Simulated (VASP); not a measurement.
# C in VASP: single point with PBE+D3(BJ)

Aim: the single point of C with PBE+D3(BJ).

Everything below comes from runs of VASP 6.6.1. Logs are shortened: lines on timing, memory, paths and dates and some standing lists are left out, and cuts for length are marked.

**1. The cell of the first run**

The cell holds a slab with vacuum, 4 atoms: a = 2.465 Å, b = 2.465 Å, c = 23.922 Å, α = 90.00°, β = 90.00°, γ = 120.00°.

**2. Single point, PBE+D3(BJ) (atom 1 (C) moved -0.040 Å along Cartesian [1 1 0])**

File INCAR:

```
  PREC = Accurate
  ENCUT = 600
  EDIFF = 1E-6
  ISMEAR = 0
  SIGMA = 0.15
  LREAL = F
  LASPH = T
  NELM = 120
  ALGO = Normal
  ISIF = 2
  LWAVE = F
  LCHARG = T
  GGA = PE
  IVDW = 12
  LELF = T
  LVHAR = T
  NBANDS = 16
  GGA_COMPAT = F
```

File KPOINTS:

```
Automatic mesh
0
Gamma
  24 24 2
```

File POSCAR:

```
C
1.0
    2.4652678561      0.0000000000      0.0000000000
   -1.2326339280      2.1349845905      0.0000000000
    0.0000000000      0.0000000000     23.9222939139
C
4
Direct
   -0.0180971016     -0.0132479978      0.5711557753
    0.0000000000      0.0000000000      0.4288442247
    0.3333333333      0.6666666667      0.4288237756
    0.6666666667      0.3333333333      0.5711762244
```

Potentials or basis: VASP PAW PBE potentials, release 64 (C).

Launch:

```bash
cat potpaw_PBE.64/C/POTCAR > POTCAR
mpirun -np 1 vasp_std > vasp.out
```

OUTCAR:

```text
PREC = Accurate
   ENCUT = 600
   EDIFF = 1E-6
   ISMEAR = 0
   LREAL = F
   LASPH = T
   NELM = 120
   ISIF = 2
   GGA = PE
   IVDW = 12
 IVDW          = 12

 ion  position               nearest neighbor table
   1  0.982  0.987  0.571-   4 1.40   4 1.41   4 1.46
   2  0.000  0.000  0.429-   3 1.42   3 1.42   3 1.42
   3  0.333  0.667  0.429-   2 1.42   2 1.42   2 1.42
   4  0.667  0.333  0.571-   1 1.40   1 1.41   1 1.46

  LATTYP: Found a hexagonal cell.
 ALAT       =     2.4652678561
 C/A-ratio  =     9.7037301057

  Lattice vectors:

 A1 = (   2.4652678561,   0.0000000000,   0.0000000000)
 A2 = (  -1.2326339280,   2.1349845905,   0.0000000000)
 A3 = (   0.0000000000,   0.0000000000,  23.9222939139)

Analysis of symmetry for initial positions (statically):
=====================================================================
 Subroutine PRICEL returns:
 Original cell was already a primitive cell.

 Routine SETGRP: Setting up the symmetry group for a
 hexagonal supercell.

 Subroutine GETGRP returns: Found  1 space group operations
 (whereof  1 operations were pure point group operations)
 out of a pool of 24 trial point group operations.

The static configuration has the point symmetry C_1 .

Analysis of symmetry for dynamics (positions and initial velocities):
=====================================================================
 Subroutine PRICEL returns:
 Original cell was already a primitive cell.

 Routine SETGRP: Setting up the symmetry group for a
 hexagonal supercell.

 Subroutine GETGRP returns: Found  1 space group operations
 (whereof  1 operations were pure point group operations)
 out of a pool of 24 trial point group operations.

The dynamic configuration has the point symmetry C_1 .

 Subroutine INISYM returns: Found  1 space group operations
 (whereof  1 operations are pure point group operations),
 and found     1 'primitive' translations

----------------------------------------------------------------------------------------

                                     Primitive cell

  volume of cell :     125.9104

  direct lattice vectors                    reciprocal lattice vectors
     2.465267856  0.000000000  0.000000000     0.405635435  0.234193728  0.000000000
    -1.232633928  2.134984590  0.000000000     0.000000000  0.468387456  0.000000000
     0.000000000  0.000000000 23.922293914     0.000000000  0.000000000  0.041802011

  length of vectors
     2.465267856  2.465267856 23.922293914     0.468387456  0.468387456  0.041802011

  position of ions in fractional coordinates (direct lattice)
     0.981902898  0.986752002  0.571155775
     0.000000000  0.000000000  0.428844225
     0.333333333  0.666666667  0.428823776
     0.666666667  0.333333333  0.571176224

  ion indices of the primitive-cell ions
   primitive index   ion index
                 1           1
                 2           2
                 3           3
                 4           4

----------------------------------------------------------------------------------------

 KPOINTS: Automatic mesh

Automatic generation of k-mesh.
 Grid dimensions read from file:
 generate k-points for:   24   24    2

 Generating k-lattice:

  Cartesian coordinates                     Fractional coordinates (reciprocal lattice)
     0.016901476  0.009758072  0.000000000     0.041666667  0.000000000  0.000000000
     0.000000000  0.019516144  0.000000000     0.000000000  0.041666667  0.000000000
     0.000000000  0.000000000  0.020901006     0.000000000  0.000000000  0.500000000

  Length of vectors
     0.019516144  0.019516144  0.020901006

  Shift w.r.t. Gamma in fractional coordinates (k-lattice)
     0.000000000  0.000000000  0.000000000

 Subroutine IBZKPT returns following result:
 ===========================================

 Found    580 irreducible k-points:

 Following reciprocal coordinates:
            Coordinates               Weight
  0.000000  0.000000  0.000000      1.000000
  0.041667 -0.000000  0.000000      2.000000
  0.000000  0.041667  0.000000      2.000000
 -0.041667  0.041667  0.000000      2.000000
  0.083333 -0.000000  0.000000      2.000000
  0.000000  0.083333  0.000000      2.000000
[... 16 lines left out ...]
  0.333333 -0.000000  0.000000      2.000000
  0.000000  0.333333  0.000000      2.000000
 [... further k-points ...]
   k-points           NKPTS =    580   k-points in BZ     NKDIM =    580   number of bands    NBANDS=     16
   number of dos      NEDOS =    301   number of ions     NIONS =      4
   total plane-waves  NPLWV =  76800
   dimension x,y,z NGX =    20 NGY =   20 NGZ =  192
   dimension x,y,z NGXF=    40 NGYF=   40 NGZF=  384
   ions per type =               4
   NGX,Y,Z   is equivalent  to a cutoff of  13.49, 13.49, 13.34 a.u.
   NGXF,Y,Z  is equivalent  to a cutoff of  26.97, 26.97, 26.69 a.u.
 SYSTEM =  unknown system
   PREC   = accura    normal or accurate (medium, high low for compatibility)
   ISTART =      0    job   : 0-new  1-cont  2-samecut
   ICHARG =      2    charge: 1-file 2-atom 10-const
   ISPIN  =      1    spin polarized calculation?
   LNONCOLLINEAR =      F non collinear calculations
   LSORBIT =      F    spin-orbit coupling
   LASPH  =      T    aspherical Exc in radial PAW
   ENCUT  =  600.0 eV  44.10 Ry    6.64 a.u.   4.92  4.92 47.78*2*pi/ulx,y,z
   NELM   =    120;   NELMIN=  2; NELMDL= -5     # of ELM steps
   EDIFF  = 0.1E-05   stopping-criterion for ELM
   LREAL  =      F    real-space projection
   EDIFFG = 0.1E-04   stopping-criterion for IOM
   NSW    =      0    number of steps for IOM
   IBRION =     -1    ionic relax: 0-MD 1-quasi-New 2-CG
   NFREE  =      0    steps in history (QN), initial steepest desc. (CG)
   ISIF   =      2    stress and relaxation
   ISYM   =      2    0-nonsym 1-usesym 2-fastsym
   POTIM  = 0.5000    time-step for ionic-motion
   TEBEG  =    0.0;   TEEND  =   0.0 temperature during run
   PSTRESS=    0.0 pullay stress
   NELECT =      16.0000    total number of electrons
   NUPDOWN=      -1.0000    fix difference up-down
   EMIN   =  10.00;   EMAX   =-10.00  energy-range for DOS
   EFERMI =   0.00;   METHOD = LEGACY
   ISMEAR =     0;   SIGMA  =   0.15  broadening in eV -4-tet -1-fermi 0-gaus
   EFERMI_NEDOS =   21; number of points for ismear=-14 and -15
   IALGO  =     38    algorithm
   IMIX   =      4    mixing-type and parameters
     AMIX     =   0.40;   BMIX     =  1.00
     AMIX_MAG =   1.60;   BMIX_MAG =  1.00
  volume/ion in A,a.u.               =      31.48       212.42
  Fermi-wavevector in a.u.,A,eV,Ry     =   0.823053  1.555344  9.216799  0.677416
  Thomas-Fermi vector in A             =   1.934495
   LORBIT       =      0    0 simple, 1 ext, 2 COOP (PROOUT), +10 PAW based schemes
   GGA     = PE    functional components
   LHFCALC =     F    Hartree Fock is set to
   AEXX    =    0.0000 exact exchange contribution
   IVDW    =    12    specifies the selected vdW correction
   LEPSILON=     F    determine dielectric tensor
   LRPA    =     F    only Hartree local field effects (RPA)
 non-spin polarized calculation
 Gauss-broadening in eV      SIGMA  =   0.15
  energy-cutoff  :      600.00
  volume of cell :      125.91
 maximum number of plane-waves:      4281
   NGX =  9   NGY =  9   NGZ = 95

 number of electron      15.9999999 magnetization

 Free energy of the ion-electron system (eV)
  ---------------------------------------------------
  ext. energy  EPLUGINS =         0.00000000
  ---------------------------------------------------
  free energy    TOTEN  =       -36.84802806 eV

  energy without entropy =      -36.84743775  energy(sigma->0) =      -36.84773291

 E-fermi :  -1.7628     XC(G=0):  -3.2840

 val. band max:       -1.7640650080   @ k =   0.3333   0.3333   0.0000
 cond. band min:      -1.7616531232   @ k =   0.3333   0.3333   0.5000
 fundamental gap:      0.0024118848
 Fermi energy:        -1.7627946008

 k-point     1 :       0.0000    0.0000    0.0000
  band No.  band energies     occupation
      1     -21.3425      2.00000
      2     -21.2085      2.00000
      3      -9.8142      2.00000
      4      -8.9110      2.00000
      5      -5.3787      2.00000
      6      -4.7900      2.00000
[... 8 lines left out ...]
     15       5.1899      0.00000
     16       5.7820      0.00000

 k-point     2 :       0.0417   -0.0000    0.0000
  band No.  band energies     occupation
      1     -21.3012      2.00000
      2     -21.1675      2.00000
      3      -9.7648      2.00000
      4      -8.8632      2.00000
      5      -5.4567      2.00000
      6      -4.9594      2.00000
[... 8 lines left out ...]
     15       5.2450      0.00000
     16       5.8446      0.00000

 k-point     3 :       0.0000    0.0417    0.0000
  band No.  band energies     occupation
      1     -21.3014      2.00000
      2     -21.1677      2.00000
      3      -9.7643      2.00000
      4      -8.8626      2.00000
      5      -5.5230      2.00000
      6      -4.9592      2.00000
[... 8 lines left out ...]
     15       5.2456      0.00000
     16       5.9350      0.00000

 k-point     4 :      -0.0417    0.0417    0.0000
  band No.  band energies     occupation
      1     -21.3013      2.00000
      2     -21.1676      2.00000
      3      -9.7645      2.00000
      4      -8.8627      2.00000
      5      -5.5098      2.00000
      6      -4.9592      2.00000
[... 8 lines left out ...]
     15       5.2455      0.00000
     16       5.8887      0.00000
[... 324 lines left out ...]
 k-point    22 :      -0.2917    0.2917    0.0000
  band No.  band energies     occupation
      1     -19.3478      2.00000
      2     -19.2302      2.00000
      3     -10.3927      2.00000
      4     -10.2793      2.00000
      5      -7.4419      2.00000
      6      -7.1964      2.00000
[... 8 lines left out ...]
     15       6.0986      0.00000
     16       6.1615      0.00000

 k-point    23 :       0.3333   -0.0000    0.0000
  band No.  band energies     occupation
      1     -18.7433      2.00000
      2     -18.6302      2.00000
      3     -11.3895      2.00000
      4     -11.1613      2.00000
      5      -7.8365      2.00000
      6      -7.5344      2.00000
[... 8 lines left out ...]
     15       6.2373      0.00000
     16       6.9692      0.00000

 k-point    24 :       0.0000    0.3333    0.0000
  band No.  band energies     occupation
      1     -18.7511      2.00000
      2     -18.6381      2.00000
      3     -11.5543      2.00000
      4     -11.3805      2.00000
      5      -7.5353      2.00000
      6      -7.2912      2.00000
[... 8 lines left out ...]
     15       6.2411      0.00000
     16       6.9678      0.00000

 [... further k-points ...]

------------------------ aborting loop because EDIFF is reached ----------------------------------------

 Edisp (eV)   -0.47414

 E8    (eV) :    -0.1417

  FORCE on cell =-STRESS in cart. coord.  units (eV):
  Direction    XX          YY          ZZ          XY          YZ          ZX
  --------------------------------------------------------------------------------------
  -------------------------------------------------------------------------------------
  Total      -0.17206     0.48533    -0.07066    -0.30826     0.00080     0.00139
  in kB      -2.18937     6.17573    -0.89908    -3.92254     0.01019     0.01773
  external pressure =        1.03 kB  Pullay stress =        0.00 kB

 VOLUME and BASIS-vectors are now :
 -----------------------------------------------------------------------------
  energy-cutoff  :      600.00
  volume of cell :      125.91
      direct lattice vectors                 reciprocal lattice vectors
     2.465267856  0.000000000  0.000000000     0.405635435  0.234193728  0.000000000
    -1.232633928  2.134984590  0.000000000     0.000000000  0.468387456  0.000000000
     0.000000000  0.000000000 23.922293914     0.000000000  0.000000000  0.041802011

 POSITION                                       TOTAL-FORCE (eV/Angst)
 -----------------------------------------------------------------------------------
      1.20435      2.10670     13.66336         1.422970      1.527479      0.002712
      0.00000      0.00000     10.25894         0.001810      0.001695     -0.002675
     -0.00000      1.42332     10.25845        -0.002427     -0.002120      0.001268
      1.23263      0.71166     13.66385        -1.422353     -1.527053     -0.001305
 -----------------------------------------------------------------------------------
    total drift:                                0.000017     -0.000066      0.000104

  FREE ENERGIE OF THE ION-ELECTRON SYSTEM (eV)
  ---------------------------------------------------
  free  energy   TOTEN  =       -37.3221678602 eV

  energy  without entropy=      -37.3215775549  energy(sigma->0) =      -37.32187271
```

It took 32 min on 1 thread of AMD EPYC 9755, shared host; peak memory 1 GiB.

What came out:

```
Free energy                : -37.3222 eV
Largest force              : 2.088 eV/Å
Band gap on the k mesh     : zero (filled and empty bands touch)
Dispersion energy per atom : -0.119 eV
```

Forces on the atoms (eV/Å):
```
C    1.423  1.527  0.003
C    0.002  0.002 -0.003
C   -0.002 -0.002  0.001
C   -1.422 -1.527 -0.001
```

Caveat: the cell differs from its parent crystal (atom 1 (C) moved -0.040 Å along Cartesian [1 1 0]); there is no dipole correction, which matters where the two faces differ.
